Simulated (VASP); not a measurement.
# Au (Im-3m) in VASP: further runs

The runs below take Au through single point, relaxation of cell and atoms, with PBEsol.

Program: VASP 6.6.1. These are calculated values, not measurements. Logs are shortened: lines on timing, memory, paths and dates and some standing lists are left out, and cuts for length are marked.

## (1) The cell of the first run

The structure is cubic, space group Im-3m (No. 229). Conventional cell: a = 3.239 Å, b = 3.239 Å, c = 3.239 Å, α = 90.00°, β = 90.00°, γ = 90.00°. Within 3.7 Å of Au (site symmetry m-3m) lie 14 Au at 2.80 to 3.24 Å.

This isn't the form of Au at room conditions, which is fcc.

## (2) Single point, PBEsol

INCAR

```
SYSTEM = Au
  ALGO = Normal
  EDIFF = 1E-7
  ENCUT = 520
  GGA = PS
  ISIF = 2
  ISMEAR = 0
  LASPH = .TRUE.
  LCHARG = .FALSE.
  LREAL = .FALSE.
  LWAVE = .FALSE.
  NBANDS = 12
  NELM = 100
  PREC = Accurate
  SIGMA = 0.1
```

KPOINTS

```
k-points
0
G
  8 8 8
  0 0 0
```

POSCAR

```
Au
1.0
   -1.6194649628      1.6194649628      1.6194649628
    1.6194649628     -1.6194649628      1.6194649628
    1.6194649628      1.6194649628     -1.6194649628
Au
1
Direct
    0.0000000000      0.0000000000      0.0000000000
```

Potentials or basis: VASP PAW PBE potentials, release 64 (Au).

Run with:

```bash
> cat potpaw_PBE.64/Au/POTCAR > POTCAR
> mpirun -np 1 vasp_std > vasp.out
```

OUTCAR:

```text
SYSTEM = Au
   EDIFF = 1E-7
   ENCUT = 520
   GGA = PS
   ISIF = 2
   ISMEAR = 0
   LASPH = .TRUE.
   LREAL = .FALSE.
   NELM = 100
   PREC = Accurate

 ion  position               nearest neighbor table
   1  0.000  0.000  0.000-

  LATTYP: Found a body centered cubic cell.
 ALAT       =     3.2389299256

  Lattice vectors:

 A1 = (  -1.6194649628,   1.6194649628,   1.6194649628)
 A2 = (   1.6194649628,  -1.6194649628,   1.6194649628)
 A3 = (   1.6194649628,   1.6194649628,  -1.6194649628)

Analysis of symmetry for initial positions (statically):
=====================================================================
 Subroutine PRICEL returns:
 Original cell was already a primitive cell.

 Routine SETGRP: Setting up the symmetry group for a
 body centered cubic supercell.

 Subroutine GETGRP returns: Found 48 space group operations
 (whereof 48 operations were pure point group operations)
 out of a pool of 48 trial point group operations.

The static configuration has the point symmetry O_h .

Analysis of symmetry for dynamics (positions and initial velocities):
=====================================================================
 Subroutine PRICEL returns:
 Original cell was already a primitive cell.

 Routine SETGRP: Setting up the symmetry group for a
 body centered cubic supercell.

 Subroutine GETGRP returns: Found 48 space group operations
 (whereof 48 operations were pure point group operations)
 out of a pool of 48 trial point group operations.

The dynamic configuration has the point symmetry O_h .

 Subroutine INISYM returns: Found 48 space group operations
 (whereof 48 operations are pure point group operations),
 and found     1 'primitive' translations

----------------------------------------------------------------------------------------

                                     Primitive cell

  volume of cell :      16.9893

  direct lattice vectors                    reciprocal lattice vectors
    -1.619464963  1.619464963  1.619464963     0.000000000  0.308743944  0.308743944
     1.619464963 -1.619464963  1.619464963     0.308743944  0.000000000  0.308743944
     1.619464963  1.619464963 -1.619464963     0.308743944  0.308743944  0.000000000

  length of vectors
     2.804995597  2.804995597  2.804995597     0.436629873  0.436629873  0.436629873

  position of ions in fractional coordinates (direct lattice)
     0.000000000  0.000000000  0.000000000

  ion indices of the primitive-cell ions
   primitive index   ion index
                 1           1

----------------------------------------------------------------------------------------

 KPOINTS: k-points

Automatic generation of k-mesh.
 Grid dimensions read from file:
 generate k-points for:    8    8    8

 Generating k-lattice:

  Cartesian coordinates                     Fractional coordinates (reciprocal lattice)
     0.000000000  0.038592993  0.038592993     0.125000000  0.000000000  0.000000000
     0.038592993  0.000000000  0.038592993     0.000000000  0.125000000  0.000000000
     0.038592993  0.038592993  0.000000000     0.000000000  0.000000000  0.125000000

  Length of vectors
     0.054578734  0.054578734  0.054578734

  Shift w.r.t. Gamma in fractional coordinates (k-lattice)
     0.000000000  0.000000000  0.000000000

 Subroutine IBZKPT returns following result:
 ===========================================

 Found     29 irreducible k-points:

 Following reciprocal coordinates:
            Coordinates               Weight
  0.000000  0.000000  0.000000      1.000000
  0.125000  0.000000  0.000000     12.000000
  0.250000  0.000000  0.000000     12.000000
  0.375000  0.000000  0.000000     12.000000
  0.500000  0.000000  0.000000      6.000000
  0.125000  0.125000  0.000000     24.000000
[... 16 lines left out ...]
 -0.250000  0.250000  0.250000      6.000000
 -0.375000  0.375000  0.250000     24.000000
 [... further k-points ...]
   k-points           NKPTS =     29   k-points in BZ     NKDIM =     29   number of bands    NBANDS=     12
   number of dos      NEDOS =    301   number of ions     NIONS =      1
   total plane-waves  NPLWV =  13824
   dimension x,y,z NGX =    24 NGY =   24 NGZ =   24
   dimension x,y,z NGXF=    48 NGYF=   48 NGZF=   48
   ions per type =               1
   NGX,Y,Z   is equivalent  to a cutoff of  14.22, 14.22, 14.22 a.u.
   NGXF,Y,Z  is equivalent  to a cutoff of  28.45, 28.45, 28.45 a.u.
 SYSTEM =  Au
   PREC   = accura    normal or accurate (medium, high low for compatibility)
   ISTART =      0    job   : 0-new  1-cont  2-samecut
   ICHARG =      2    charge: 1-file 2-atom 10-const
   ISPIN  =      1    spin polarized calculation?
   LNONCOLLINEAR =      F non collinear calculations
   LSORBIT =      F    spin-orbit coupling
   LASPH  =      T    aspherical Exc in radial PAW
   ENCUT  =  520.0 eV  38.22 Ry    6.18 a.u.   5.22  5.22  5.22*2*pi/ulx,y,z
   NELM   =    100;   NELMIN=  2; NELMDL= -5     # of ELM steps
   EDIFF  = 0.1E-06   stopping-criterion for ELM
   LREAL  =      F    real-space projection
   EDIFFG = 0.1E-05   stopping-criterion for IOM
   NSW    =      0    number of steps for IOM
   IBRION =     -1    ionic relax: 0-MD 1-quasi-New 2-CG
   NFREE  =      0    steps in history (QN), initial steepest desc. (CG)
   ISIF   =      2    stress and relaxation
   ISYM   =      2    0-nonsym 1-usesym 2-fastsym
   POTIM  = 0.5000    time-step for ionic-motion
   TEBEG  =    0.0;   TEEND  =   0.0 temperature during run
   PSTRESS=    0.0 pullay stress
   NELECT =      11.0000    total number of electrons
   NUPDOWN=      -1.0000    fix difference up-down
   EMIN   =  10.00;   EMAX   =-10.00  energy-range for DOS
   EFERMI =   0.00;   METHOD = LEGACY
   ISMEAR =     0;   SIGMA  =   0.10  broadening in eV -4-tet -1-fermi 0-gaus
   EFERMI_NEDOS =   21; number of points for ismear=-14 and -15
   IALGO  =     38    algorithm
   IMIX   =      4    mixing-type and parameters
     AMIX     =   0.40;   BMIX     =  1.00
     AMIX_MAG =   1.60;   BMIX_MAG =  1.00
  volume/ion in A,a.u.               =      16.99       114.65
  Fermi-wavevector in a.u.,A,eV,Ry     =   1.416275  2.676371 27.291030  2.005834
  Thomas-Fermi vector in A             =   2.537626
   LORBIT       =      0    0 simple, 1 ext, 2 COOP (PROOUT), +10 PAW based schemes
   GGA     = PS    functional components
   LHFCALC =     F    Hartree Fock is set to
   AEXX    =    0.0000 exact exchange contribution
   IVDW    =     0    specifies the selected vdW correction
   LEPSILON=     F    determine dielectric tensor
   LRPA    =     F    only Hartree local field effects (RPA)
 non-spin polarized calculation
 Gauss-broadening in eV      SIGMA  =   0.10
  energy-cutoff  :      520.00
  volume of cell :       16.99
 maximum number of plane-waves:       471
 NGX is ok and might be reduce to    24
   NGX = 11   NGY = 11   NGZ = 11

 number of electron      11.0000001 magnetization

 Free energy of the ion-electron system (eV)
  ---------------------------------------------------
  ext. energy  EPLUGINS =         0.00000000
  ---------------------------------------------------
  free energy    TOTEN  =        -3.86682795 eV

  energy without entropy =       -3.85988709  energy(sigma->0) =       -3.86335752

 E-fermi :   9.5387     XC(G=0): -12.9089

 val. band max:        9.1581785192   @ k =  -0.3750   0.3750   0.2500
 cond. band min:       9.5508459858   @ k =   0.3750   0.1250   0.0000
 fundamental gap:      0.3926674666
 Fermi energy:         9.5386842589

 k-point     1 :       0.0000    0.0000    0.0000
  band No.  band energies     occupation
      1      -0.6127      2.00000
      2       4.4298      2.00000
      3       4.4298      2.00000
      4       4.4298      2.00000
      5       6.3937      2.00000
      6       6.3937      2.00000
      7      25.8331      0.00000
      8      25.8331      0.00000
      9      25.8331      0.00000
     10      33.6982      0.00000
     11      33.6982      0.00000
     12      33.6982      0.00000

 k-point     2 :       0.1250    0.0000    0.0000
  band No.  band energies     occupation
      1      -0.0477      2.00000
      2       4.2517      2.00000
      3       4.4395      2.00000
      4       4.8355      2.00000
      5       6.2050      2.00000
      6       6.4083      2.00000
      7      25.4804      0.00000
      8      25.8236      0.00000
      9      26.5646      0.00000
     10      30.1939      0.00000
     11      30.6217      0.00000
     12      31.8171      0.00000

 k-point     3 :       0.2500    0.0000    0.0000
  band No.  band energies     occupation
      1       1.3107      2.00000
      2       3.8471      2.00000
      3       4.5939      2.00000
      4       5.9331      2.00000
      5       6.0671      2.00000
      6       6.4651      2.00000
      7      21.4985      0.00000
      8      24.2879      0.00000
      9      28.0202      0.00000
     10      28.4554      0.00000
     11      29.5688      0.00000
     12      31.0897      0.00000
[... 286 lines left out ...]
 k-point    23 :      -0.2500    0.2500    0.2500
  band No.  band energies     occupation
      1       2.8996      2.00000
      2       4.2380      2.00000
      3       5.0713      2.00000
      4       5.0713      2.00000
      5       5.8642      2.00000
      6       7.3633      2.00000
      7      22.0120      0.00000
      8      23.1823      0.00000
      9      23.1823      0.00000
     10      24.9276      0.00000
     11      33.7035      0.00000
     12      33.7035      0.00000

 k-point    24 :      -0.3750    0.3750    0.2500
  band No.  band energies     occupation
      1       3.2487      2.00000
      2       3.6951      2.00000
      3       5.0806      2.00000
      4       5.6148      2.00000
      5       7.0261      2.00000
      6       9.1582      2.00000
      7      17.7444      0.00000
      8      20.6281      0.00000
      9      22.9595      0.00000
     10      26.0176      0.00000
     11      32.0449      0.00000
     12      34.6649      0.00000

 [... further k-points ...]

------------------------ aborting loop because EDIFF is reached ----------------------------------------

  FORCE on cell =-STRESS in cart. coord.  units (eV):
  Direction    XX          YY          ZZ          XY          YZ          ZX
  --------------------------------------------------------------------------------------
  -------------------------------------------------------------------------------------
  Total        0.0106234      0.0106234      0.0106234     -0.0000000     -0.0000000      0.0000000
  in kB        1.0018437      1.0018437      1.0018437     -0.0000000     -0.0000000      0.0000000
  external PRESSURE =       1.0018437 kB  Pullay stress =       0.0000000 kB

 VOLUME and BASIS-vectors are now :
 -----------------------------------------------------------------------------
  energy-cutoff  :      520.00
  volume of cell :       16.99
      direct lattice vectors                 reciprocal lattice vectors
    -1.619464963  1.619464963  1.619464963     0.000000000  0.308743944  0.308743944
     1.619464963 -1.619464963  1.619464963     0.308743944  0.000000000  0.308743944
     1.619464963  1.619464963 -1.619464963     0.308743944  0.308743944  0.000000000

 POSITION                                       TOTAL-FORCE (eV/Angst)
 -----------------------------------------------------------------------------------
      0.00000      0.00000      0.00000         0.000000      0.000000     -0.000000
 -----------------------------------------------------------------------------------
    total drift:                               -0.000000      0.000000      0.000000

  FREE ENERGIE OF THE ION-ELECTRON SYSTEM (eV)
  ---------------------------------------------------
  free  energy   TOTEN  =        -3.8668279532 eV

  energy  without entropy=       -3.8598870911  energy(sigma->0) =       -3.86335752
```

Wall time 8.8 s (1 thread of Intel Xeon 8259CL, shared host); peak memory 0.14 GiB.

What came out:

```yaml
Free_energy: -3.8668 eV
Pressure: 0.1 GPa
Band_gap_on_the_k_mesh: zero (an odd number of electrons rules out a gap without spin polarisation)
```

Levels at points of the mesh, in eV from the Fermi level:
```
           k point  band 3  band 4  band 5  band 6  band 7  band 8
(0.00, 0.00, 0.00)   -5.11   -5.11   -3.14   -3.14   16.29   16.29
(0.50, 0.00, 0.00)   -3.29   -2.94   -1.59   -0.92    3.36   12.15
(0.50, 0.50, 0.50)   -1.98   -1.98   -1.98    6.05    6.05    6.05
```

Caveat: the PAW data sets were made with another functional, which shifts forces and pressure a little; spin-orbit coupling is left out, which moves the levels of the heavy elements.

## (3) Relaxation of cell and atoms, PBEsol

This run uses another cell than the first one, of 18.21 Å³/atom.

INCAR

```
SYSTEM = Au
  PREC = Accurate
  ENCUT = 600
  EDIFF = 1E-6
  ISMEAR = 0
  SIGMA = 0.1
  LREAL = .FALSE.
  LASPH = .TRUE.
  NELM = 80
  ALGO = Fast
  ISIF = 3
  LWAVE = .FALSE.
  LCHARG = .FALSE.
  GGA = PS
  IBRION = 2
  NSW = 100
  EDIFFG = -0.05
```

KPOINTS

```
Automatic mesh
0
G
  8 8 8
  0 0 0
```

POSCAR

```
Au
1.0
   -1.6572690000      1.6572690000      1.6572690000
    1.6572690000     -1.6572690000      1.6572690000
    1.6572690000      1.6572690000     -1.6572690000
Au
1
Direct
    0.0000000000      0.0000000000      0.0000000000
```

Potentials or basis: VASP PAW PBE potentials, release 64 (Au).

Run with:

```bash
> cat potpaw_PBE.64/Au/POTCAR > POTCAR
> mpirun -np 1 vasp_std > vasp.out
```

Run time: 19 s. Hardware: 1 thread of Intel Xeon 8259CL, shared host; peak memory 0.15 GiB.

The run converged. Its results:

* Free energy: -3.8669 eV
* Relaxed volume: 17.04 Å³/atom
* Relaxed cell: a = 2.808 Å, b = 2.808 Å, c = 2.808 Å, α = 109.47°, β = 109.47°, γ = 109.47°
* Space group after relaxing (to 0.1 Å): Im-3m (No. 229)
* Energy gained by relaxing: 38.6 meV/atom
* Ionic steps: 3
* Pressure after relaxing: -0.3 GPa
* Band gap on the k mesh: zero (an odd number of electrons rules out a gap without spin polarisation)

Step by step:
| step | energy change (eV) | largest force (eV/Å) | pressure (GPa) | volume (Å³) |
| --- | --- | --- | --- | --- |
| 1 | 0.0000 | 0.0000 | -9.54 | 18.21 |
| 2 | 0.0511 | 0.0000 | 21.11 | 15.50 |
| 3 | -0.0386 | 0.0000 | -0.31 | 17.04 |

Final structure:
```cif
data_structure
_symmetry_space_group_name_H-M 'P 1'
_symmetry_Int_Tables_number 1
_cell_length_a 2.8077
_cell_length_b 2.8077
_cell_length_c 2.8077
_cell_angle_alpha 109.471
_cell_angle_beta 109.471
_cell_angle_gamma 109.471
_cell_volume 17.04
loop_
_atom_site_label
_atom_site_type_symbol
_atom_site_fract_x
_atom_site_fract_y
_atom_site_fract_z
_atom_site_occupancy
Au1 Au 0.00000 0.00000 0.00000 1
```

Levels at points of the mesh, in eV from the Fermi level:
| k point | band 2 | band 3 | band 4 | band 5 | band 6 | band 7 | band 8 | band 9 |
| --- | --- | --- | --- | --- | --- | --- | --- | --- |
| (0.00, 0.00, 0.00) | -5.09 | -5.09 | -5.09 | -3.14 | -3.14 | 16.30 | 16.30 | 16.30 |
| (0.50, 0.00, 0.00) | -6.19 | -3.29 | -2.93 | -1.59 | -0.90 | 3.34 | 12.15 | 13.68 |
| (0.50, 0.50, 0.50) | -7.06 | -1.98 | -1.98 | -1.98 | 6.05 | 6.05 | 6.05 | 9.49 |

Caveat: the PAW data sets were made with another functional, which shifts forces and pressure a little; spin-orbit coupling is left out, which moves the levels of the heavy elements.

## (4) Single point, PBEsol

INCAR

```
ALGO = Normal
EDIFF = 1E-6
ENCUT = 520
GGA = PS
ISIF = 2
ISMEAR = 0
LASPH = T
LCHARG = F
LREAL = F
LWAVE = F
NBANDS = 12
NELM = 60
PREC = Accurate
SIGMA = 0.1
```

KPOINTS

```
k-points
0
Gamma
  16 16 16
```

POSCAR

```
Au
1.0
   -1.6194649628      1.6194649628      1.6194649628
    1.6194649628     -1.6194649628      1.6194649628
    1.6194649628      1.6194649628     -1.6194649628
Au
1
Direct
    0.0000000000      0.0000000000      0.0000000000
```

Run with:

```bash
> cat potpaw_PBE.64/Au/POTCAR > POTCAR
> mpirun -np 1 vasp_std > vasp.out
```

Wall time 28 s (1 thread of Intel Xeon 8259CL, shared host); peak memory 0.16 GiB.

It converged, with:

| Quantity | Value |
| --- | --- |
| Free energy | -3.9046 eV |
| Pressure | 0.1 GPa |
| Band gap on the k mesh | zero (an odd number of electrons rules out a gap without spin polarisation) |

Levels at points of the mesh, in eV from the Fermi level:
```
           k point  band 4  band 5  band 6  band 7  band 8  band 9
(0.00, 0.00, 0.00)   -4.88   -2.92   -2.92   16.50   16.50   16.50
(0.50, 0.00, 0.00)   -2.71   -1.36   -0.71    3.58   12.35   13.91
(0.50, 0.50, 0.50)   -1.75   -1.75    6.26    6.26    6.26    9.74
```

Caveat: the PAW data sets were made with another functional, which shifts forces and pressure a little; spin-orbit coupling is left out, which moves the levels of the heavy elements.

## (5) Relaxation of cell and atoms, PBEsol

INCAR

```
SYSTEM = Au
  PREC = Accurate
  ENCUT = 600
  EDIFF = 1E-6
  ISMEAR = 0
  SIGMA = 0.1
  LREAL = .FALSE.
  LASPH = .TRUE.
  NELM = 100
  ALGO = Normal
  ISIF = 3
  LWAVE = .FALSE.
  LCHARG = .FALSE.
  GGA = PS
  IBRION = 2
  NSW = 100
  EDIFFG = -0.005
```

KPOINTS

```
Automatic mesh
0
G
  16 16 16
  0 0 0
```

POSCAR is that of step 4.

Run with:

```bash
> cat potpaw_PBE.64/Au/POTCAR > POTCAR
> mpirun -np 1 vasp_std > vasp.out
```

Wall time 53 s (1 thread of Intel Xeon 8259CL, shared host); peak memory 0.17 GiB.

The run converged. Its results:

| Property | Result |
| --- | --- |
| Free energy | -3.9046 eV |
| Relaxed volume | 17.01 Å³/atom |
| Relaxed cell | a = 2.806 Å, b = 2.806 Å, c = 2.806 Å, α = 109.47°, β = 109.47°, γ = 109.47° |
| Space group after relaxing (to 0.1 Å) | Im-3m (No. 229) |
| Energy gained by relaxing | 0.0 meV/atom |
| Ionic steps | 3 |
| Pressure after relaxing | 0.0 GPa |
| Band gap on the k mesh | zero (an odd number of electrons rules out a gap without spin polarisation) |

Final structure:
```
Au
1.0
    -1.62003    1.62003    1.62003
     1.62003   -1.62003    1.62003
     1.62003    1.62003   -1.62003
Au
1
Cartesian
  0.0000 0.0000 0.0000
```

Levels at points of the mesh, in eV from the Fermi level:
```csv
k point,band 3,band 4,band 5,band 6,band 7,band 8,band 9
"(0.00, 0.00, 0.00)",-4.88,-4.88,-2.92,-2.92,16.50,16.50,16.50
"(0.50, 0.00, 0.00)",-3.07,-2.71,-1.36,-0.70,3.57,12.35,13.90
"(0.50, 0.50, 0.50)",-1.75,-1.75,-1.75,6.26,6.26,6.26,9.73
```

Caveat: the PAW data sets were made with another functional, which shifts forces and pressure a little; spin-orbit coupling is left out, which moves the levels of the heavy elements.

## (6) Overview

| task | cell | k mesh | cutoff (eV) | gap on the mesh (eV) | pressure (GPa) | relaxed volume (Å³/atom) |
| --- | --- | --- | --- | --- | --- | --- |
| single point | a = 2.805 Å, angles 109.5°, 1 atom | 8 × 8 × 8 | 520 | none | 0.1 | - |
| relaxation of cell and atoms | relaxed from a = 2.870 Å, angles 109.5°, 1 atom | 8 × 8 × 8 | 600 | none | -0.3 | 17.04 |
| single point | a = 2.805 Å, angles 109.5°, 1 atom | 16 × 16 × 16 | 520 | none | 0.1 | - |
| relaxation of cell and atoms | relaxed from a = 2.805 Å, angles 109.5°, 1 atom | 16 × 16 × 16 | 600 | none | 0.0 | 17.01 |

Alike in all rows: level PBEsol; potentials or basis VASP PAW PBE potentials, release 64 (Au); no spin polarisation; smearing gaussian 0.1 eV.

Caveats: the PAW data sets were made with another functional, which shifts forces and pressure a little; spin-orbit coupling is left out, which moves the levels of the heavy elements.

Absolute energies hang on the potentials; compare differences alone.

The gap in the log of VASP goes by the Fermi energy; the results here count the filled bands.